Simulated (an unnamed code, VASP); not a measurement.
## Cross-check of Na8Ca4Si22B10O67 (glassy 63SiO2-14B2O3-11Na2O-11CaO (mol %)) between VASP and the unnamed code

Aim: how closely do two programs agree when they are given the same cell, functional and k mesh? Of the first pair: The structure shown is the start of the unnamed-code relaxation below; VASP solves that cell, so the two are compared at the walk's first step.

Method: plane waves, with VASP 6.6.1 beside it; PBEsol, in the unnamed code.

### 1. Set-up

The cell holds 111 atoms: 22 Si, 10 B, 8 Na, 4 Ca and 67 O. Its edges and angles: a = 11.089 Å, b = 11.089 Å, c = 11.089 Å, α = 90.0°, β = 90.0°, γ = 90.0°. As first built, before any earlier steps moved the atoms or strained the cell (in the runner's words): 111 atoms (22 Si, 10 B, 8 Na, 4 Ca, 67 O) placed at random at 2.33 g/cm^3, melted at 3000 K for 20 ps at fixed volume with the Buckingham and Coulomb pair potential of Guillot and Sator (Geochim. Cosmochim. Acta 71, 1249 (2007)) with the boron terms of Wang et al. (J. Non-Cryst. Solids 498, 294 (2018)). Quenched from 3000 K to 300 K at 10 K/ps and fixed volume, held 10 ps at zero pressure.

### 2. The unnamed code: relaxation, PBEsol

The unnamed code runs on its default PAW (the set named soft_2) files.

The two programs are compared at the cell with which this relaxation starts, whose forces are those of its first step.

input.yaml

```yaml
crystal:
  lattice:
    - [11.08857, 0.0, 0.0]
    - [0.0, 11.08857, 0.0]
    - [0.0, 0.0, 11.08857]
  atoms:
    - { symbol: Si, position: [0.86494, 0.921, 0.05758] }
    - { symbol: Si, position: [0.66119, 0.08699, 0.64645] }
    - { symbol: Si, position: [0.72801, 0.55, 0.27824] }
    - { symbol: Si, position: [0.26456, 0.11906, 0.1348] }
    - { symbol: Si, position: [0.36486, 0.73466, 0.48144] }
    - { symbol: Si, position: [0.71727, 0.34385, 0.44545] }
    - { symbol: Si, position: [0.42945, 0.20743, 0.68487] }
    - { symbol: Si, position: [0.554, 0.14895, 0.32663] }
    - { symbol: Si, position: [0.98257, 0.57779, 0.37436] }
    - { symbol: Si, position: [0.85798, 0.02916, 0.48968] }
    - { symbol: Si, position: [0.37302, 0.33318, 0.26981] }
    - { symbol: Si, position: [0.7119, 0.9351, 0.27931] }
    - { symbol: Si, position: [0.12305, 0.53616, 0.60592] }
    - { symbol: Si, position: [0.99338, 0.29778, 0.36348] }
    - { symbol: Si, position: [0.64322, 0.03215, 0.92746] }
    - { symbol: Si, position: [0.10566, 0.18208, 0.78843] }
    - { symbol: Si, position: [0.43943, 0.46224, 0.04522] }
    - { symbol: Si, position: [0.43554, 0.89919, 0.09068] }
    - { symbol: Si, position: [0.72457, 0.7204, 0.72334] }
    - { symbol: Si, position: [0.66285, 0.31635, 0.94564] }
    - { symbol: Si, position: [0.35215, 0.02913, 0.49824] }
    - { symbol: Si, position: [0.64062, 0.4624, 0.70029] }
    - { symbol: B, position: [0.42781, 0.61844, 0.71885] }
    - { symbol: B, position: [0.99215, 0.31254, 0.94285] }
    - { symbol: B, position: [0.80372, 0.48292, 0.03523] }
    - { symbol: B, position: [0.32671, 0.25726, 0.9077] }
    - { symbol: B, position: [0.00945, 0.1439, 0.14019] }
    - { symbol: B, position: [0.35209, 0.68881, 0.95468] }
    - { symbol: B, position: [0.6895, 0.85762, 0.51505] }
    - { symbol: B, position: [0.52465, 0.71817, 0.27011] }
[... 75 atom lines left out ...]
    - { symbol: O, position: [0.01561, 0.43693, 0.94991] }
    - { symbol: O, position: [0.61894, 0.63928, 0.24021] }
    - { symbol: O, position: [0.50034, 0.25472, 0.24597] }
    - { symbol: O, position: [0.99838, 0.06205, 0.49268] }
    - { symbol: O, position: [0.68743, 0.39967, 0.57604] }
    - { symbol: O, position: [0.3794, 0.65963, 0.83016] }
kpoints:
  mp_grid: { grid: [1, 1, 1] }
hamiltonian:
  xc: pbesol
scf:
  occupations: { method: gaussian, width: 0.025 }
output:
  forces: true
relax:
  f_tol: 0.05
  max_steps: 150
  cell: {}
```

Command:

```
> dft run input.yaml --threads 4 --pin off --max-ram 8192MiB --backend cpu --events-out ev --progress --plain --runs-dir out
```

Numbers of over 12 decimals in the logs are rounded to 6 here.

What it wrote:

```text
Engine: dft, x86_64-unknown-linux-gnu
Pseudopotentials: kind: paw
Pseudopotential: Si, paw, valence charge 4, recommended cutoff 420 eV (normal), Si.paw
Pseudopotential: B, paw, valence charge 3, recommended cutoff 420 eV (normal), B.paw
Pseudopotential: Na, paw, valence charge 9, recommended cutoff 420 eV (normal), Na.paw
Pseudopotential: Ca, paw, valence charge 10, recommended cutoff 420 eV (normal), Ca.paw
Pseudopotential: O, paw, valence charge 6, recommended cutoff 420 eV (normal), O.paw
Functional definition: PBEsol
  exchange = pbesol_x
  correlation = pbesol_c
Crystal: 111 atoms, lattice volume = 1363.410 Å³
Basis set: ecut = 420 eV, 26745 PW (Γ), exchange–correlation on 150×150×150 points (8 copies of the dense FFT grid, shifted against one another)
Bands: 427, of which v1, the nominal top of the filled ones, is band 316 counted from 1 (315 counted from 0)
Symmetry: 1 space group operations
Space group: P1 (ITA 1), of the structure as read, at distance tolerance 1.1e-4 Å
k-points: 1
Non-local potential: Si, projectors of the file, l = 0: 2, l = 1: 2, l = 2: 2
Non-local potential: B, projectors of the file, l = 0: 2, l = 1: 2, l = 2: 1
Non-local potential: Na, projectors of the file, l = 0: 3, l = 1: 2, l = 2: 1
Non-local potential: Ca, projectors of the file, l = 0: 3, l = 1: 2, l = 2: 2
Non-local potential: O, projectors of the file, l = 0: 2, l = 1: 2, l = 2: 1
PAW form: soft (Blöchl's): semilocal exchange-correlation on the pseudo side does not see the compensation charge
PAW frozen core: Si, regenerated for the run's functional, and the local potential with it (the file was generated under x = pbe(κ = 0.804, μ = 0.219515), c = pbe(β = 0.066725))
PAW frozen core: B, regenerated for the run's functional, and the local potential with it (the file was generated under x = pbe(κ = 0.804, μ = 0.219515), c = pbe(β = 0.066725))
PAW frozen core: Na, regenerated for the run's functional, and the local potential with it (the file was generated under x = pbe(κ = 0.804, μ = 0.219515), c = pbe(β = 0.066725))
PAW frozen core: Ca, regenerated for the run's functional, and the local potential with it (the file was generated under x = pbe(κ = 0.804, μ = 0.219515), c = pbe(β = 0.066725))
PAW frozen core: O, regenerated for the run's functional, and the local potential with it (the file was generated under x = pbe(κ = 0.804, μ = 0.219515), c = pbe(β = 0.066725))
PAW one-centre angular grid: Si, 110 points (default); XC on 64 Gauss nodes
PAW one-centre angular grid: B, 110 points (default); XC on 64 Gauss nodes
PAW one-centre angular grid: Na, 110 points (default); XC on 64 Gauss nodes
PAW one-centre angular grid: Ca, 110 points (default); XC on 64 Gauss nodes
PAW one-centre angular grid: O, 110 points (default); XC on 64 Gauss nodes
Initial density: superposition of atomic densities (neutral atoms: chi_scale 0, normalization atom), corrected by the library's trained network
Initial wavefunctions: pseudopotential atomic-orbital guess
Functional: x = pbesol(κ = 0.804, μ = 0.123457), c = pbesol(β = 0.046)
SCF iter   1: F=—  HF=-71867.108758 eV  |F-HF|=—  |Δ(HF+E_count)|=         —  Δρ=1.18e-2  dr2=1.60e0  ethr=1.77e-3  ⟨swp⟩=7.0  Hψ=2067  notcnv=0  defer=96
preconditioner: auto → Resta (q_TF=auto, 2.400 Å⁻¹)  ε∞=3.2  [insulator: Δε(μ)=2.495 eV  Ē_g=16.871 eV  σ=0.025 eV  W_gap=1.00  n_scr=304 (ndim 8)  ℏωp=24.8 eV  f_vac=0.123  D(μ)=0.00/eV (n_scr^D=0)  ε∞_Penn≈3.2]
SCF iter   2: F=—  HF=-71866.648374 eV  |F-HF|=—  |Δ(HF+E_count)|=   4.60e-1  Δρ=2.27e-3  dr2=7.89e-2  ethr=2.54e-4  ⟨swp⟩=2.0  Hψ=697  notcnv=0  defer=107
SCF iter   3: F=—  HF=-71866.636983 eV  |F-HF|=—  |Δ(HF+E_count)|=   1.14e-2  Δρ=1.08e-3  dr2=2.58e-2  ethr=1.25e-5  ⟨swp⟩=2.0  Hψ=534  notcnv=0  defer=107
SCF iter   4: F=—  HF=-71866.633617 eV  |F-HF|=—  |Δ(HF+E_count)|=   3.37e-3  Δρ=6.76e-4  dr2=6.68e-3  ethr=4.08e-6  ⟨swp⟩=2.0  Hψ=535  notcnv=0  defer=107
SCF iter   5: F=—  HF=-71866.632468 eV  |F-HF|=—  |Δ(HF+E_count)|=   1.15e-3  Δρ=1.82e-4  dr2=5.46e-4  ethr=1.06e-6  ⟨swp⟩=2.0  Hψ=543  notcnv=0  defer=107
SCF iter   6: F=—  HF=-71866.632681 eV  |F-HF|=—  |Δ(HF+E_count)|=   2.13e-4  Δρ=1.12e-4  dr2=1.48e-4  ethr=8.64e-8  ⟨swp⟩=2.0  Hψ=789  notcnv=0  defer=107
SCF iter   7: F=—  HF=-71866.632669 eV  |F-HF|=—  |Δ(HF+E_count)|=   1.19e-5  Δρ=3.30e-5  dr2=1.58e-5  ethr=2.34e-8  ⟨swp⟩=2.0  Hψ=543  notcnv=0  defer=107
SCF iter   8: F=—  HF=-71866.630785 eV  |F-HF|=—  |Δ(HF+E_count)|=   1.88e-3  Δρ=1.54e-5  dr2=3.01e-6  ethr=2.50e-9  ⟨swp⟩=2.0  Hψ=636  notcnv=0  defer=107
SCF iter   9: F=—  HF=-71866.630787 eV  |F-HF|=—  |Δ(HF+E_count)|=   2.25e-6  Δρ=6.30e-6  dr2=6.10e-7  ethr=4.76e-10  ⟨swp⟩=2.0  Hψ=617  notcnv=0  defer=107
[...]
- { symbol: Si, position: [0.384489, 0.748628, 0.473448] }
    - { symbol: Si, position: [0.703372, 0.362776, 0.454694] }
    - { symbol: Si, position: [0.432617, 0.206909, 0.679365] }
    - { symbol: Si, position: [0.552752, 0.162262, 0.348857] }
    - { symbol: Si, position: [1.000677, 0.559563, 0.324119] }
    - { symbol: Si, position: [0.886629, 0.00900833, 0.537697] }
    - { symbol: Si, position: [0.351309, 0.314225, 0.262551] }
    - { symbol: Si, position: [0.756425, 0.961670, 0.335872] }
    - { symbol: Si, position: [0.075690, 0.531001, 0.583693] }
    - { symbol: Si, position: [0.970481, 0.278939, 0.351522] }
    - { symbol: Si, position: [0.639805, 0.045636, 0.958966] }
    - { symbol: Si, position: [0.116639, 0.158546, 0.785283] }
    - { symbol: Si, position: [0.394723, 0.456873, 0.028393] }
    - { symbol: Si, position: [0.423471, 0.891247, 0.057817] }
    - { symbol: Si, position: [0.706992, 0.710238, 0.749977] }
    - { symbol: Si, position: [0.646195, 0.326912, 0.958944] }
    - { symbol: Si, position: [0.355199, 0.032976, 0.518960] }
    - { symbol: Si, position: [0.632310, 0.448474, 0.720390] }
    - { symbol: B, position: [0.433222, 0.621147, 0.697106] }
    - { symbol: B, position: [1.025469, 0.323767, 0.940899] }
    - { symbol: B, position: [0.793614, 0.473750, 0.063233] }
    - { symbol: B, position: [0.318530, 0.253317, 0.895376] }
    - { symbol: B, position: [0.00461545, 0.164735, 0.116769] }
    - { symbol: B, position: [0.320405, 0.694985, 0.926343] }
    - { symbol: B, position: [0.728363, 0.846410, 0.550241] }
    - { symbol: B, position: [0.540154, 0.735793, 0.245659] }
    - { symbol: B, position: [0.297939, 0.373956, 0.518249] }
    - { symbol: B, position: [0.104826, 0.119509, 0.532662] }
    - { symbol: Na, position: [0.908631, 0.276368, 0.648426] }
    - { symbol: Na, position: [0.186477, 0.807613, 0.745993] }
    - { symbol: Na, position: [0.469327, 0.883671, 0.745630] }
    - { symbol: Na, position: [0.066853, 0.787304, 0.515228] }
    - { symbol: Na, position: [0.144221, 0.911945, -0.010401] }
    - { symbol: Na, position: [0.920828, 0.916475, 0.816317] }
    - { symbol: Na, position: [0.104704, 1.028548, 0.319346] }
    - { symbol: Na, position: [0.257069, 0.606877, 0.288875] }
    - { symbol: Ca, position: [0.909857, 0.540849, 0.804800] }
    - { symbol: Ca, position: [0.210379, 0.496659, 0.802800] }
    - { symbol: Ca, position: [0.708400, 0.746748, -3.4228060983229613e-6] }
    - { symbol: Ca, position: [0.032163, 0.638169, 0.038958] }
    - { symbol: O, position: [0.397400, 0.885867, 0.529488] }
    - { symbol: O, position: [0.219328, 0.249520, 0.821211] }
    - { symbol: O, position: [0.769603, 0.383403, 0.984655] }
    - { symbol: O, position: [0.122287, 0.081135, 0.117859] }
    - { symbol: O, position: [0.826650, 0.738379, 0.810934] }
    - { symbol: O, position: [0.841100, 0.316637, 0.423450] }
    - { symbol: O, position: [0.119934, 0.012791, 0.817054] }
    - { symbol: O, position: [0.380906, 0.312271, 0.585744] }
    - { symbol: O, position: [0.076229, 0.628345, 0.222169] }
    - { symbol: O, position: [0.965323, 0.188201, 0.241296] }
    - { symbol: O, position: [0.309311, 0.372156, 0.394282] }
    - { symbol: O, position: [0.520082, 0.977102, -0.010407] }
    - { symbol: O, position: [0.661619, 0.494416, 0.390640] }
    - { symbol: O, position: [0.699734, 0.733221, 0.607544] }
    - { symbol: O, position: [0.094143, 0.635766, 0.681538] }
    - { symbol: O, position: [0.535178, 0.411494, 0.021304] }
    - { symbol: O, position: [0.644957, 0.052637, 0.290003] }
    - { symbol: O, position: [0.673681, 0.042822, 0.817041] }
    - { symbol: O, position: [0.647803, 0.951035, 0.605743] }
    - { symbol: O, position: [0.022659, 0.409264, 0.309851] }
    - { symbol: O, position: [0.435353, 0.652899, 0.577932] }
    - { symbol: O, position: [0.448100, 0.099647, 0.428044] }
    - { symbol: O, position: [0.999343, 0.246318, 0.847418] }
    - { symbol: O, position: [0.955864, 0.842350, 0.016869] }
[...]
- { symbol: O, position: [0.254313, 0.733726, 0.442282] }
    - { symbol: O, position: [0.842187, 0.045265, 0.406752] }
    - { symbol: O, position: [0.047917, 0.446388, 0.916448] }
    - { symbol: O, position: [0.653796, 0.677123, 0.224525] }
    - { symbol: O, position: [0.485778, 0.248000, 0.249407] }
    - { symbol: O, position: [1.028567, 0.0085741, 0.542144] }
    - { symbol: O, position: [0.688183, 0.389092, 0.596062] }
    - { symbol: O, position: [0.361892, 0.686886, 0.782282] }
```

Elapsed: 7.1 min, on 4 threads of Intel Xeon Platinum 8559C (Emerald Rapids), shared host; peak memory 2 GiB.

### 3. VASP: single point, PBEsol, start cell, pair 1

The same cell, functional, mesh and smearing now go to VASP, with its own data sets.

Lines of VASP's logs that name or quote its potential files are left out.

INCAR

```
SYSTEM = Na8Ca4Si22B10O67
PREC = Accurate
ENCUT = 520
EDIFF = 1E-06
NELM = 120
ISMEAR = 0
SIGMA = 0.025
LREAL = Auto
ALGO = Normal
GGA = PS
NBANDS = 400
LORBIT = 11
LWAVE = .FALSE.
LCHARG = .FALSE.
ISIF = 2
LASPH = .TRUE.
GGA_COMPAT = .FALSE.
EFERMI = MIDGAP
NCORE = 4
```

POSCAR

```
Na8Ca4Si22B10O67
1.0
   11.0885700000      0.0000000000      0.0000000000
    0.0000000000     11.0885700000      0.0000000000
    0.0000000000      0.0000000000     11.0885700000
Si B Na Ca O
22 10 8 4 67
Direct
    0.8649356950      0.9210024376      0.0575818162
    0.6611943650      0.0869904776      0.6464494520
    0.7280109157      0.5499987825      0.2782414685
    0.2645607143      0.1190595361      0.1347964616
    0.3648621959      0.7346573995      0.4814417008
    0.7172701259      0.3438495676      0.4454496838
    0.4294512277      0.2074298129      0.6848673905
    0.5540029057      0.1489461671      0.3266336417
    0.9825703404      0.5777931690      0.3743584610
    0.8579825893      0.0291561491      0.4896844228
    0.3730237533      0.3331809241      0.2698093623
    0.7119042401      0.9350980334      0.2793056273
    0.1230456227      0.5361556991      0.6059212324
    0.9933832767      0.2977841146      0.3634823967
    0.6432209022      0.0321502232      0.9274595372
    0.1056583491      0.1820793844      0.7884334950
    0.4394254624      0.4622417498      0.0452177332
    0.4355385771      0.8991871810      0.0906789604
    0.7245659269      0.7203994744      0.7233394387
    0.6628537314      0.3163527849      0.9456404207
    0.3521463994      0.0291290942      0.4982427851
    0.6406236332      0.4624040792      0.7002886756
    0.4278098979      0.6184386264      0.7188483276
    0.9921477702      0.3125380459      0.9428537674
    0.8037195058      0.4829207012      0.0352254619
    0.3267057880      0.2572558950      0.9077004519
    0.0094511736      0.1438959217      0.1401894022
    0.3520922896      0.6888083856      0.9546767527
    0.6895027943      0.8576218575      0.5150528878
    0.5246483541      0.7181719554      0.2701069660
[... 75 atom lines left out ...]
    0.0156106694      0.4369273946      0.9499060745
    0.6189436510      0.6392799071      0.2402113167
    0.5003440480      0.2547217540      0.2459740075
    0.9983794123      0.0620458725      0.4926784969
    0.6874285864      0.3996728162      0.5760436197
    0.3793996881      0.6596341999      0.8301611479
```

KPOINTS

```
Automatic mesh
0
Gamma
1 1 1
0 0 0
```

Potentials, in the order of the species: Si, B, Na_pv, Ca_sv and O (PBE family, release 64).

Command:

```
> mpirun -np 16 vasp_gam
```

What it wrote:

```text
[banner, memory and clock lines left out]
running   16 mpi-ranks, on    1 nodes
[...]
|                                                                             |
|               ----> ADVICE to this user running VASP <----                  |
|                                                                             |
|     You enforced a specific xc type in the INCAR file but a different       |
|     [... a line on the potential file left out ...]
|     I HOPE YOU KNOW WHAT YOU ARE DOING!                                     |
|                                                                             |

 LDA part: xc-table for (Slater+PW92), standard interpolation
 POSCAR, INCAR and KPOINTS ok, starting setup
[...]
entering main loop
       N       E                     dE             d eps       ncg     rms          rms(c)
DAV:   1     0.757790238649E+04    0.75779E+04   -0.34474E+05   808   0.166E+03
DAV:   2     0.105570268227E+03   -0.74723E+04   -0.69943E+04   920   0.452E+02
DAV:   3    -0.886178188083E+03   -0.99175E+03   -0.96895E+03   896   0.182E+02
DAV:   4    -0.939886271467E+03   -0.53708E+02   -0.53127E+02  1032   0.453E+01
[...]
DAV:  18    -0.844490429250E+03    0.27944E-05   -0.12293E-05   928   0.769E-03    0.102E-02
DAV:  19    -0.844490429188E+03    0.62137E-07   -0.10138E-05   832   0.753E-03    0.349E-03
DAV:  20    -0.844490429546E+03   -0.35804E-06   -0.28322E-06   736   0.447E-03
   1 F= -.84449043E+03 E0= -.84449043E+03  d E =0.000000E+00
```

OUTCAR, selected parts (step 3):

```text
  FREE ENERGIE OF THE ION-ELECTRON SYSTEM (eV)
  ---------------------------------------------------
  free  energy   TOTEN  =      -844.4904295458 eV

  energy  without entropy=     -844.4904295458  energy(sigma->0) =     -844.49042955

[... 1 further part left out ...]
```

The run ends at a pressure of -2.61 GPa, with forces up to 4.8 eV/Å.

### 4. Differences

Known differences besides the potentials themselves: the data sets hold 632 valence electrons in the unnamed code (on its default PAW (the set named soft_2) files) and 616 in VASP; the cutoff is 420 eV in the unnamed code and 520 eV in VASP (PREC = Accurate, projectors in real space); the unnamed code makes its cores anew for this functional, VASP keeps those of its PBE data sets. Total energies have different zeros and are not compared.

Forces on 10 of the 111 atoms, those with the largest forces and the largest differences (eV/Å; atoms numbered as in POSCAR):

| atom | unnamed code x, y, z | VASP x, y, z |
| --- | --- | --- |
| Si1 | 2.216, 3.600, 2.230 | 2.187, 3.611, 2.243 |
| Si2 | -1.737, -3.929, -2.210 | -1.756, -3.934, -2.184 |
| Si4 | -0.794, 4.299, -0.590 | -0.778, 4.288, -0.527 |
| Si11 | 1.610, -2.737, 1.748 | 1.633, -2.685, 1.803 |
| Si16 | 2.328, -3.099, 1.245 | 2.322, -3.082, 1.228 |
| B28 | -0.505, -3.529, 1.001 | -0.458, -3.495, 0.973 |
| O53 | 0.738, 0.564, -1.308 | 0.783, 0.674, -1.395 |
| O96 | 3.737, -1.900, -1.422 | 3.761, -1.908, -1.432 |
| O102 | -1.288, 0.324, 0.807 | -1.350, 0.186, 0.876 |
| O104 | 1.489, 0.855, 0.263 | 1.341, 0.816, 0.242 |

The forces differ by 34 meV/Å r.m.s., which is 3.0 % of the r.m.s. force of 1.133 eV/Å (both taken over all components).

### 5. The unnamed code: relaxation, PBEsol

This run makes the geometry at which the two programs are then compared. The cell compared in this pair holds 1371.51 Å³, against 1363.41 Å³ for the pair before.

The structure compared here is the end of the unnamed-code relaxation.

This is the run of step 2 again, met here at its other cell.

(Part 1 of 2 ends here.)

[Lines on the potential files, build, host, timing and source positions are cut from VASP's logs without a mark.]

[Logs are printed without paths, hosts, clocks, repeated set-up lines and the standing remarks that a program may print on its own settings, such as how far it seeks lower states.]

[Hosts, paths, dates, database ids (printed as entryN), source tags and the programs' standing remarks are cut or masked in the printed files.]

[VASP runs that did not converge can be left out without a line of their own.]
